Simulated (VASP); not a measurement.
## SnPHO3: formation energy of a vacancy on the Sn site

Aim: the formation energy and local structure of a vacancy on the Sn site in SnPHO3. The start is a cell from a database of measured crystal structures.

Calculated with VASP 6.6.1; PBE; plane waves and PAW (Sn, P, O, H), in the first sound run; inputs show where later runs differ.

### 1. The host crystal

Symmetry: Cc, No. 9, monoclinic system. Conventional cell: a = 7.227 Å, b = 12.828 Å, c = 4.801 Å, α = 90.00°, β = 119.49°, γ = 90.00°. Sn has 3 O at 2.16 to 2.21 Å nearest. P has 1 H at 1.41 Å and 3 O at 1.54 to 1.55 Å nearest. Nearest to O lie 1 P at 1.55 Å and 1 Sn at 2.18 Å. O has 1 P at 1.54 Å and 1 Sn at 2.16 Å nearest. Nearest to O lie 1 P at 1.54 Å and 1 Sn at 2.21 Å. Nearest to H lie 1 P at 1.41 Å. Farther neighbours and most contacts between anions are not listed.

### 2. Going on with the relaxation

The relaxation goes on from where it stopped.

INCAR

```
SYSTEM = SnPHO3
PREC = Normal
ENCUT = 520
EDIFF = 1E-05
NELM = 120
ISMEAR = 0
SIGMA = 0.05
LREAL = Auto
ALGO = Fast
GGA = PE
NBANDS = 40
LORBIT = 11
LWAVE = .FALSE.
LCHARG = .FALSE.
KPAR = 4
IBRION = 1
NSW = 40
ISIF = 3
EDIFFG = -0.03
POTIM = 0.3
```

POSCAR

```
SnPHO3
1.0
    3.6135040481     -6.4139099678      0.0408268088
    3.6135040481      6.4139099678      0.0408268088
   -2.4101843685      0.0000000000      4.1523213830
Sn P O H
2 2 6 2
Direct
    0.9787773305      0.2596300723      0.5895339751
    0.2596300723      0.9787773305      0.0895339751
    0.3541419037      0.6351880665      0.3855389386
    0.6351880665      0.3541419037      0.8855389386
    0.2032539580      0.5949447043      0.5737302287
    0.5949447043      0.2032539580      0.0737302287
    0.4270542175      0.8544982459      0.3269973942
    0.8544982459      0.4270542175      0.8269973942
    0.2399498015      0.4085543276      0.0829222043
    0.4085543276      0.2399498015      0.5829222043
    0.5701528942      0.6931344782      0.5844072591
    0.6931344782      0.5701528942      0.0844072591
```

KPOINTS

```
Automatic mesh
0
Gamma
3 3 4
0 0 0
```

PAW data sets: Sn, P, O and H (PBE family, release 64).

Launch:

```bash
> mpirun -np 4 vasp_std
```

The program printed:

```text
[banner, memory and clock lines left out]
running    4 mpi-ranks, on    1 nodes
 distrk:  each k-point on    1 cores,    4 groups
 distr:  one band on    1 cores,    1 groups

 POSCAR found type information on POSCAR SnP O H
 POSCAR found :  4 types and      12 ions
 LDA part: xc-table for (Slater+PW92), standard interpolation
 POSCAR, INCAR and KPOINTS ok, starting setup
 FFT: planning ... GRIDC
 FFT: planning ... GRID_SOFT
 FFT: planning ... GRID
 WAVECAR not read
 entering main loop
       N       E                     dE             d eps       ncg     rms          rms(c)
DAV:   1     0.353810265219E+03    0.35381E+03   -0.26643E+04  1120   0.123E+03
DAV:   2    -0.478121671307E+02   -0.40162E+03   -0.38724E+03  1408   0.271E+02
DAV:   3    -0.827814187917E+02   -0.34969E+02   -0.34670E+02  1344   0.866E+01
DAV:   4    -0.834073761939E+02   -0.62596E+00   -0.62403E+00  1480   0.120E+01
DAV:   5    -0.834171860706E+02   -0.98099E-02   -0.98032E-02  1408   0.148E+00    0.290E+01
RMM:   6    -0.734258861875E+02    0.99913E+01   -0.34670E+01  1120   0.251E+01    0.128E+01
RMM:   7    -0.734738970787E+02   -0.48011E-01   -0.34884E+00  1130   0.712E+00    0.611E+00
RMM:   8    -0.733808379599E+02    0.93059E-01   -0.53601E-01  1124   0.375E+00    0.892E-01
RMM:   9    -0.733906931370E+02   -0.98552E-02   -0.14135E-01  1200   0.141E+00    0.381E-01
RMM:  10    -0.733955607774E+02   -0.48676E-02   -0.35248E-02  1175   0.721E-01    0.235E-01
RMM:  11    -0.733957032986E+02   -0.14252E-03   -0.58123E-03  1179   0.336E-01    0.916E-02
RMM:  12    -0.733957460323E+02   -0.42734E-04   -0.17311E-03  1128   0.189E-01    0.284E-02
RMM:  13    -0.733958134490E+02   -0.67417E-04   -0.44210E-04  1263   0.856E-02    0.206E-02
RMM:  14    -0.733958150218E+02   -0.15728E-05   -0.76672E-05  1045   0.369E-02
   1 F= -.73395815E+02 E0= -.73395815E+02  d E =-.733958E+02
 BRION: g(F)=  0.651E-03 g(S)=  0.198E-03
 bond charge predicted
       N       E                     dE             d eps       ncg     rms          rms(c)
DAV:   1    -0.733965715622E+02   -0.75811E-03   -0.87392E-02  1424   0.166E+00    0.233E-01
RMM:   2    -0.733962567554E+02    0.31481E-03   -0.35890E-03  1120   0.302E-01    0.571E-02
RMM:   3    -0.733962284204E+02    0.28335E-04   -0.37117E-04  1124   0.101E-01    0.271E-02
RMM:   4    -0.733962188638E+02    0.95566E-05   -0.95044E-05  1120   0.459E-02
   2 F= -.73396219E+02 E0= -.73396219E+02  d E =-.403842E-03
 BRION: g(F)=  0.414E-03 g(S)=  0.174E-03 retain N=  1 mean eig= 0.63
 eig:   0.631
 bond charge predicted
       N       E                     dE             d eps       ncg     rms          rms(c)
DAV:   1    -0.733964809873E+02   -0.25257E-03   -0.14084E-02  1304   0.675E-01    0.113E-01
RMM:   2    -0.733964095221E+02    0.71465E-04   -0.67237E-04  1120   0.134E-01    0.392E-02
RMM:   3    -0.733964034954E+02    0.60267E-05   -0.88807E-05  1119   0.498E-02
   3 F= -.73396403E+02 E0= -.73396403E+02  d E =-.184632E-03
 BRION: g(F)=  0.150E-03 g(S)=  0.628E-04 retain N=  2 mean eig= 1.12
 eig:   1.116  1.116
 reached required accuracy - stopping structural energy minimisation
```

It took 18 s on 4 MPI ranks of Intel Xeon 6975P-C (Granite Rapids), shared host; peak memory 1.1 GiB.

Lines that name or quote the potential files are left out of all logs, and their timing lines are given in words.

OUTCAR, selected parts (step 2):

```text
ion  position               nearest neighbor table
   1  0.979  0.260  0.590-   8 2.16   5 2.18   9 2.21   3 3.31
   2  0.260  0.979  0.090-   7 2.16   6 2.18  10 2.21   4 3.31
   3  0.354  0.635  0.386-  11 1.41   7 1.54   9 1.54   5 1.55   1 3.31
   4  0.635  0.354  0.886-  12 1.41   8 1.54  10 1.54   6 1.55   2 3.31
   5  0.203  0.595  0.574-   3 1.55   1 2.18
   6  0.595  0.203  0.074-   4 1.55   2 2.18
   7  0.427  0.854  0.327-   3 1.54   2 2.16
   8  0.854  0.427  0.827-   4 1.54   1 2.16
   9  0.240  0.409  0.083-   3 1.54   1 2.21
  10  0.409  0.240  0.583-   4 1.54   2 2.21
  11  0.570  0.693  0.584-   3 1.41
  12  0.693  0.570  0.084-   4 1.41

  LATTYP: Found a base centered monoclinic cell.
 ALAT       =     7.2274693590
 B/A-ratio  =     1.7748701929
 C/A-ratio  =     0.6642879584
 COS(beta)  =    -0.4922015145

 Subroutine GETGRP returns: Found  2 space group operations
 (whereof  1 operations were pure point group operations)

The static configuration has the point symmetry C_1 .
 The point group associated with its full space group is C_1h.

 Found     14 irreducible k-points:

   k-points           NKPTS =     14   k-points in BZ     NKDIM =     14   number of bands    NBANDS=     40

   dimension x,y,z NGX =    42 NGY =   42 NGZ =   28
   dimension x,y,z NGXF=    84 NGYF=   84 NGZF=   56

   ENCUT  =  520.0 eV  38.22 Ry    6.18 a.u.  13.69 13.69  8.93*2*pi/ulx,y,z

   NELECT =      56.0000    total number of electrons

 k-points in reciprocal lattice and weights: Automatic mesh
   0.00000000  0.00000000  0.00000000       0.028
   0.33333333  0.00000000  0.00000000       0.111
   0.33333333  0.33333333  0.00000000       0.056
  -0.33333333  0.33333333  0.00000000       0.056
  -0.00000000 -0.00000000  0.25000000       0.056
   0.33333333  0.00000000  0.25000000       0.111
  -0.33333333 -0.00000000  0.25000000       0.111
   0.33333333  0.33333333  0.25000000       0.056
  -0.33333333  0.33333333  0.25000000       0.111
[...]
0.33333333  0.33333333  0.50000000       0.056
  -0.33333333  0.33333333  0.50000000       0.056

 average (electrostatic) potential at core
       1 -47.1659       2 -47.1659       3 -88.2981       4 -88.2981       5 -73.6771
       6 -73.6771       7 -73.6767       8 -73.6767       9 -73.5532      10 -73.5532
      11 -35.3455      12 -35.3455

 E-fermi :   1.0939

 k-point     1 :       0.0000    0.0000    0.0000
  band No.  band energies     occupation
    ...
     24      -0.9409      2.00000
     25      -0.6730      2.00000
     26      -0.5259      2.00000
     27       0.1679      2.00000
     28       0.8816      2.00000
     29       4.8248      0.00000
     30       5.7318      0.00000
     31       6.1215      0.00000
     32       6.2120      0.00000
     33       6.4286      0.00000
    ...

 k-point     2 :       0.3333    0.0000    0.0000
  band No.  band energies     occupation
    ...
     24      -0.8169      2.00000
     25      -0.7404      2.00000
     26      -0.5589      2.00000
     27       0.1698      2.00000
     28       0.7417      2.00000
     29       5.0898      0.00000
     30       5.5983      0.00000
     31       5.9030      0.00000
     32       6.3026      0.00000
     33       6.6639      0.00000
    ...

 k-point     3 :       0.3333    0.3333    0.0000
  band No.  band energies     occupation
    ...
     24      -0.8067      2.00000
     25      -0.6534      2.00000
     26      -0.6099      2.00000
     27       0.2117      2.00000
     28       0.5367      2.00000
     29       5.3960      0.00000
     30       5.4123      0.00000
     31       5.7272      0.00000
     32       6.3184      0.00000
     33       6.8438      0.00000
    ...

  Total        0.0510546      0.0185349      0.1139626      0.0000000      0.0000000      0.0710464
  in kB        0.4216161      0.1530635      0.9411184      0.0000000      0.0000000      0.5867106
  external PRESSURE =       0.5052660 kB  Pullay stress =       0.0000000 kB

  energy-cutoff  :      520.00
  volume of cell :      194.01
      direct lattice vectors                 reciprocal lattice vectors
     3.614715520 -6.415957103  0.042152345     0.137394277 -0.077930696  0.079681768
     3.614715520  6.415957103  0.042152345     0.137394277  0.077930696  0.079681768
    -2.409495735  0.000000000  4.154663394    -0.002787947  0.000000000  0.239076517

 POSITION                                       TOTAL-FORCE (eV/Angst)
 -----------------------------------------------------------------------------------
      3.05663     -4.61439      2.50099         0.023079      0.009536      0.007677
      4.26138      4.61439      0.42365         0.023079     -0.009536      0.007677
      2.64710      1.80213      1.64346        -0.023456     -0.009770     -0.002945
      1.44235     -1.80213      3.72079        -0.023456      0.009770     -0.002945
      1.50424      2.51254      2.41699         0.015092     -0.016340     -0.000809
      2.70899     -2.51254      0.33966         0.015092      0.016340     -0.000809
      3.84340      2.74165      1.41278         0.002902      0.001918     -0.005988
      2.63865     -2.74165      3.49011         0.002902     -0.001918     -0.005988
      2.14380      1.08303      0.37284        -0.013784      0.017627      0.010149
      0.93905     -1.08303      2.45017        -0.013784     -0.017627      0.010149
      3.15809      0.78911      2.48094        -0.003833     -0.004655     -0.008085
      4.36284     -0.78911      0.40361        -0.003833      0.004655     -0.008085
 -----------------------------------------------------------------------------------
    total drift:                               -0.033898      0.000000      0.034954

  FREE ENERGIE OF THE ION-ELECTRON SYSTEM (eV)
  ---------------------------------------------------
  free  energy   TOTEN  =       -73.3964034954 eV

  energy  without entropy=      -73.3964034954  energy(sigma->0) =      -73.39640350

 reached required accuracy - stopping structural energy minimisation

 total charge
# of ion       s       p       d       tot
------------------------------------------
    1        1.586   0.975   0.214   2.775
    2        1.586   0.975   0.214   2.775
    3        0.932   1.501   0.000   2.434
    4        0.932   1.501   0.000   2.434
    5        1.571   3.552   0.000   5.123
    6        1.571   3.552   0.000   5.123
    7        1.568   3.576   0.000   5.144
    8        1.568   3.576   0.000   5.144
    9        1.571   3.558   0.000   5.129
   10        1.571   3.558   0.000   5.129
   11        0.602   0.023   0.000   0.625
   12        0.602   0.023   0.000   0.625
--------------------------------------------------
tot         15.660  26.369   0.429  42.458

[... 3 further parts left out ...]
```

CONTCAR:

```
SnPHO3
   1.00000000000000
     3.6147155195442915   -6.4159571025529640    0.0421523445087509
     3.6147155195442915    6.4159571025529640    0.0421523445087509
    -2.4094957354499615    0.0000000000000000    4.1546633936818393
  Sn              P               O               H
     2     2     6     2
Direct
     0.9788492550526975    0.2596444238759340    0.5894052667755006
     0.2596444238759340    0.9788492550526975    0.0894052667755006
     0.3542087326609307    0.6350912920849654    0.3855325193217281
     0.6350912920849654    0.3542087326609307    0.8855325193217281
     0.2034608402369634    0.5950686064332609    0.5736526019335989
     0.5950686064332609    0.2034608402369634    0.0736526019335989
     0.4269757330236584    0.8542924034929128    0.3270480350677796
     0.8542924034929128    0.4269757330236584    0.8270480350677796
     0.2398534359261718    0.4086556293098023    0.0831607853510118
     0.4086556293098023    0.2398534359261718    0.5831607853510118
     0.5700941596397375    0.6930854884629596    0.5843307915503718
     0.6930854884629596    0.5700941596397375    0.0843307915503718
```

The gap is read on the k-mesh alone, so it is an upper bound where the band edges lie off the mesh. The data set Sn keeps the semicore shell frozen, which is cheaper and a little less accurate. The run keeps the 2 symmetry operations of its start, so it cannot find a distortion of lower symmetry.

Little changed from the start: no atom moved by 0.005 Å and no cell edge by 0.1 %.

A gap read on the k-mesh alone can miss the band edges.

This step gave:

| Item | Value |
| --- | --- |
| electronic cycles | 21 |
| electrons | 56 |
| free energy (TOTEN) | -73.3964 eV |
| Fermi energy | 1.094 eV |
| labelled metallic, from the levels on this mesh | no |
| gap on the k-mesh | 3.845 eV |
| least direct gap on the k-mesh | 3.943 eV |

The run ended after 3 ionic steps, 0.001 eV below its first step, once forces and stress met EDIFFG = -0.03.

[end of part 1 of 11]

[Lines on the potential files, build, host, timing and source positions are cut from VASP's logs without a mark.]

[Logs are printed without paths, hosts, clocks, repeated set-up lines and the standing remarks that a program may print on its own settings, such as how far it seeks lower states.]

[Hosts, paths, dates, database ids (printed as entryN), source tags and the programs' standing remarks are cut or masked in the printed files.]

[In band tables of VASP the shares of atoms and orbitals are scaled to a sum of 1 inside the atoms' spheres.]

[Runs that stopped without an error message from VASP are left out.]
